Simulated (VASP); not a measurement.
# InRh (Cmmm) in VASP: single point with r2SCAN

Aim: the single point of InRh with r2SCAN.

Everything below comes from runs of VASP 6.6.1. Logs are shortened: lines on timing, memory, paths and dates and some standing lists are left out, and cuts for length are marked.

## (1) The cell of the first run

It takes space group Cmmm (No. 65, orthorhombic). Conventional cell: a = 4.480 Å, b = 4.559 Å, c = 3.196 Å, α = 90.00°, β = 90.00°, γ = 90.00°. Within 3.6 Å of In (site symmetry mmm) lie 8 Rh at 2.75 to 2.78 Å and 6 In at 3.20 Å. Within 3.6 Å of Rh (site symmetry mmm) lie 8 In at 2.75 to 2.78 Å and 6 Rh at 3.20 Å.

## (2) Single point, r2SCAN (strain +0.0175 x Voigt [0, 0, 0, 0, 0, 1])

The input, POSCAR:

```
InRh
1.0
    3.1960000000      0.0279650000      0.0000000000
    0.0279650000      3.1960000000      0.0000000000
    0.0000000000      0.0000000000      3.1960000000
In Rh
1 1
Direct
    0.5000000000      0.5000000000      0.5000000000
    0.0000000000      0.0000000000      0.0000000000
```

The input, INCAR.step1:

```
SYSTEM = InRh
PREC = Accurate
ENCUT = 520
ISMEAR = 0
SIGMA = 0.15
LREAL = .FALSE.
LASPH = .TRUE.
NELM = 60
NBANDS = 21
GGA = PE
ALGO = Normal
EDIFF = 1E-4
LWAVE = .TRUE.
LCHARG = .FALSE.
```

The input, INCAR.step2:

```
SYSTEM = InRh
PREC = Accurate
ENCUT = 520
EDIFF = 1E-6
ISMEAR = 0
SIGMA = 0.15
LREAL = .FALSE.
LASPH = .TRUE.
NELM = 60
ALGO = Normal
ISIF = 2
LWAVE = .FALSE.
LCHARG = .TRUE.
METAGGA = R2SCAN
LMIXTAU = .TRUE.
LELF = .TRUE.
LVHAR = .TRUE.
NBANDS = 21
ISTART = 1
```

The input, KPOINTS:

```
Automatic mesh
0
G
  16 16 16
  0 0 0
```

Potentials or basis: VASP PAW PBE potentials, release 64 (In_d, Rh_pv).

Run with:

```console
> cat potpaw_PBE.64/In_d/POTCAR potpaw_PBE.64/Rh_pv/POTCAR > POTCAR
> cp INCAR.step1 INCAR
> mpirun -np 1 vasp_std > vasp.out
> cp INCAR.step2 INCAR
> mpirun -np 1 vasp_std > vasp.out
```

OUTCAR:

```text
SYSTEM = InRh
   PREC = Accurate
   ENCUT = 520
   EDIFF = 1E-6
   ISMEAR = 0
   LREAL = .FALSE.
   LASPH = .TRUE.
   NELM = 60
   ISIF = 2
   METAGGA = R2SCAN
   ISTART = 1

 ion  position               nearest neighbor table
   1  0.500  0.500  0.500-   2 2.75   2 2.75   2 2.75   2 2.75   2 2.78   2 2.78   2 2.78   2 2.78

   2  0.000  0.000  0.000-   1 2.75   1 2.75   1 2.75   1 2.75   1 2.78   1 2.78   1 2.78   1 2.78

  LATTYP: Found a base centered orthorhombic cell.
 ALAT       =     4.4802780631
 B/A-ratio  =     1.0176544767
 C/A-ratio  =     0.7133485813

  Lattice vectors:

 A1 = (  -0.0279650000,  -3.1960000000,   0.0000000000)
 A2 = (   3.1960000000,   0.0279650000,   0.0000000000)
 A3 = (   0.0000000000,   0.0000000000,   3.1960000000)

Analysis of symmetry for initial positions (statically):
=====================================================================
 Subroutine PRICEL returns:
 Original cell was already a primitive cell.

 Routine SETGRP: Setting up the symmetry group for a
 base centered orthorhombic supercell.

 Subroutine GETGRP returns: Found  8 space group operations
 (whereof  8 operations were pure point group operations)
 out of a pool of  8 trial point group operations.

The static configuration has the point symmetry D_2h.

Analysis of symmetry for dynamics (positions and initial velocities):
=====================================================================
 Subroutine PRICEL returns:
 Original cell was already a primitive cell.

 Routine SETGRP: Setting up the symmetry group for a
 base centered orthorhombic supercell.

 Subroutine GETGRP returns: Found  8 space group operations
 (whereof  8 operations were pure point group operations)
 out of a pool of  8 trial point group operations.

The dynamic configuration has the point symmetry D_2h.

 Subroutine INISYM returns: Found  8 space group operations
 (whereof  8 operations are pure point group operations),
 and found     1 'primitive' translations

----------------------------------------------------------------------------------------

                                     Primitive cell

  volume of cell :      32.6428

  direct lattice vectors                    reciprocal lattice vectors
     3.196000000  0.027965000  0.000000000     0.312915071 -0.002738007  0.000000000
     0.027965000  3.196000000  0.000000000    -0.002738007  0.312915071  0.000000000
     0.000000000  0.000000000  3.196000000     0.000000000  0.000000000  0.312891114

  length of vectors
     3.196122345  3.196122345  3.196000000     0.312927050  0.312927050  0.312891114
[... 80 lines left out ...]
   NELM   =     60;   NELMIN=  2; NELMDL=  0     # of ELM steps
   EDIFF  = 0.1E-05   stopping-criterion for ELM
   LREAL  =      F    real-space projection
   EDIFFG = 0.1E-04   stopping-criterion for IOM
   NSW    =      0    number of steps for IOM
   IBRION =     -1    ionic relax: 0-MD 1-quasi-New 2-CG
   NFREE  =      0    steps in history (QN), initial steepest desc. (CG)
   ISIF   =      2    stress and relaxation
   ISYM   =      2    0-nonsym 1-usesym 2-fastsym
   POTIM  = 0.5000    time-step for ionic-motion
   TEBEG  =    0.0;   TEEND  =   0.0 temperature during run
   PSTRESS=    0.0 pullay stress
   NELECT =      28.0000    total number of electrons
   NUPDOWN=      -1.0000    fix difference up-down
   EMIN   =  10.00;   EMAX   =-10.00  energy-range for DOS
   EFERMI =   0.00;   METHOD = LEGACY
   ISMEAR =     0;   SIGMA  =   0.15  broadening in eV -4-tet -1-fermi 0-gaus
   EFERMI_NEDOS =   21; number of points for ismear=-14 and -15
   IALGO  =     38    algorithm
   IMIX   =      4    mixing-type and parameters
     AMIX     =   0.40;   BMIX     =  1.00
     AMIX_MAG =   1.60;   BMIX_MAG =  1.00
  volume/ion in A,a.u.               =      16.32       110.14
  Fermi-wavevector in a.u.,A,eV,Ry     =   1.555483  2.939436 32.919651  2.419526
  Thomas-Fermi vector in A             =   2.659417
   LORBIT       =      0    0 simple, 1 ext, 2 COOP (PROOUT), +10 PAW based schemes
   METAGGA = R2SCAN    functional components
   LHFCALC =     F    Hartree Fock is set to
   AEXX    =    0.0000 exact exchange contribution
   IVDW    =     0    specifies the selected vdW correction
   LEPSILON=     F    determine dielectric tensor
   LRPA    =     F    only Hartree local field effects (RPA)
 non-spin polarized calculation
 Gauss-broadening in eV      SIGMA  =   0.15
  energy-cutoff  :      520.00
  volume of cell :       32.64
 maximum number of plane-waves:       912
   NGX = 11   NGY = 11   NGZ = 11

 number of electron      28.0000005 magnetization

 Free energy of the ion-electron system (eV)
  ---------------------------------------------------
  ext. energy  EPLUGINS =         0.00000000
  ---------------------------------------------------
  free energy    TOTEN  =       -47.72027171 eV

  energy without entropy =      -47.70749848  energy(sigma->0) =      -47.71388509

 E-fermi :  11.5524     XC(G=0): -13.8875

 val. band max:       11.5516276076   @ k =   0.4375   0.3750   0.0625
 cond. band min:      11.5584302790   @ k =  -0.2500   0.0625   0.5000
 fundamental gap:      0.0068026714
 Fermi energy:        11.5523708961

 k-point     1 :       0.0000    0.0000    0.0000
  band No.  band energies     occupation
      1     -36.0577      2.00000
      2     -36.0497      2.00000
      3     -36.0414      2.00000
      4      -4.0819      2.00000
      5      -4.0814      2.00000
      6      -3.5705      2.00000
[... 565 lines left out ...]
     20      24.0993      0.00000
     21      28.2359      0.00000

 [... further k-points ...]

------------------------ aborting loop because EDIFF is reached ----------------------------------------

  FORCE on cell =-STRESS in cart. coord.  units (eV):
  Direction    XX          YY          ZZ          XY          YZ          ZX
  --------------------------------------------------------------------------------------
  -------------------------------------------------------------------------------------
  Total        0.4674242      0.4674242      0.4728768     -0.3306649      0.0000000      0.0000000
  in kB       22.9421836     22.9421836     23.2098082    -16.2297416      0.0000000      0.0000000
  external PRESSURE =      23.0313918 kB  Pullay stress =       0.0000000 kB

 VOLUME and BASIS-vectors are now :
 -----------------------------------------------------------------------------
  energy-cutoff  :      520.00
  volume of cell :       32.64
      direct lattice vectors                 reciprocal lattice vectors
     3.196000000  0.027965000  0.000000000     0.312915071 -0.002738007  0.000000000
     0.027965000  3.196000000  0.000000000    -0.002738007  0.312915071  0.000000000
     0.000000000  0.000000000  3.196000000     0.000000000  0.000000000  0.312891114

 POSITION                                       TOTAL-FORCE (eV/Angst)
 -----------------------------------------------------------------------------------
      1.61198      1.61198      1.59800         0.000000      0.000000      0.000000
      0.00000      0.00000      0.00000        -0.000000      0.000000      0.000000
 -----------------------------------------------------------------------------------
    total drift:                                0.000000      0.000000     -0.000000

  FREE ENERGIE OF THE ION-ELECTRON SYSTEM (eV)
  ---------------------------------------------------
  free  energy   TOTEN  =       -47.7202717065 eV

  energy  without entropy=      -47.7074984783  energy(sigma->0) =      -47.71388509
```

OUTCAR.step1:

```text
SYSTEM = InRh
   PREC = Accurate
   ENCUT = 520
   ISMEAR = 0
   LREAL = .FALSE.
   LASPH = .TRUE.
[... 800 lines left out ...]
      1.61198      1.61198      1.59800        -0.000000      0.000000      0.000000
      0.00000      0.00000      0.00000         0.000000      0.000000      0.000000
 -----------------------------------------------------------------------------------
    total drift:                                0.000000      0.000000     -0.000000

  FREE ENERGIE OF THE ION-ELECTRON SYSTEM (eV)
  ---------------------------------------------------
  free  energy   TOTEN  =       -10.5809517974 eV

  energy  without entropy=      -10.5670641756  energy(sigma->0) =      -10.57400799
```

OSZICAR.step1:

```text
N       E                     dE             d eps       ncg     rms          rms(c)
DAV:   1     0.258788550742E+03    0.25879E+03   -0.15540E+04 29798   0.190E+03
DAV:   2     0.181444358254E+01   -0.25697E+03   -0.24801E+03 28319   0.455E+02
DAV:   3    -0.105319554973E+02   -0.12346E+02   -0.12205E+02 31462   0.105E+02
DAV:   4    -0.108119988609E+02   -0.28004E+00   -0.27990E+00 32140   0.152E+01
DAV:   5    -0.108235036999E+02   -0.11505E-01   -0.11504E-01 38803   0.312E+00    0.806E+00
DAV:   6    -0.106294715942E+02    0.19403E+00   -0.56206E-01 33028   0.917E+00    0.339E+00
DAV:   7    -0.105935673410E+02    0.35904E-01   -0.16035E-01 36058   0.493E+00    0.186E+00
DAV:   8    -0.105820264371E+02    0.11541E-01   -0.42309E-02 35756   0.173E+00    0.443E-01
DAV:   9    -0.105809548035E+02    0.10716E-02   -0.23136E-03 34211   0.668E-01    0.440E-02
DAV:  10    -0.105809517974E+02    0.30062E-05   -0.32801E-05 17087   0.997E-02
   1 F= -.10580952E+02 E0= -.10574008E+02  d E =-.138876E-01
```

It took 9.5 min on 1 thread of Intel Xeon Platinum 8488C (Sapphire Rapids), shared host; peak memory 0.52 GiB.

Results:

```yaml
Free_energy: -47.7203 eV
Pressure: 2.3 GPa
Band_gap_on_the_k_mesh: zero (bands 14 and 15 overlap by 2.26 eV)
```

Stress tensor (GPa, compression positive):
```
 2.29 -1.62  0.00
-1.62  2.29  0.00
 0.00  0.00  2.32
```

Levels at points of the mesh, in eV from the Fermi level:
```csv
k point,band 11,band 12,band 13,band 14,band 15,band 16,band 17,band 18
"(0.00, 0.00, 0.00)",-3.58,-1.38,-1.37,-1.36,4.88,4.90,4.93,11.73
"(0.50, 0.00, 0.00)",-3.58,-2.81,-2.81,-1.49,0.05,10.42,11.37,11.39
"(0.50, 0.50, 0.00)",-2.57,-2.34,-1.98,-1.96,-0.56,3.10,3.85,10.67
"(0.00, 0.00, 0.50)",-3.58,-2.86,-2.76,-1.49,0.04,10.44,11.32,11.47
"(0.50, 0.00, 0.50)",-2.46,-2.46,-1.97,-1.97,-0.56,3.13,3.82,10.64
"(0.50, 0.50, 0.50)",-5.04,-0.50,-0.50,0.64,4.27,4.41,4.54,5.81
```

Caveat: the cell differs from its parent crystal (strain +0.0175 x Voigt [0, 0, 0, 0, 0, 1]); the PAW data sets were made with another functional, which shifts forces and pressure a little; spin-orbit coupling is left out, which moves the levels of the heavy elements.
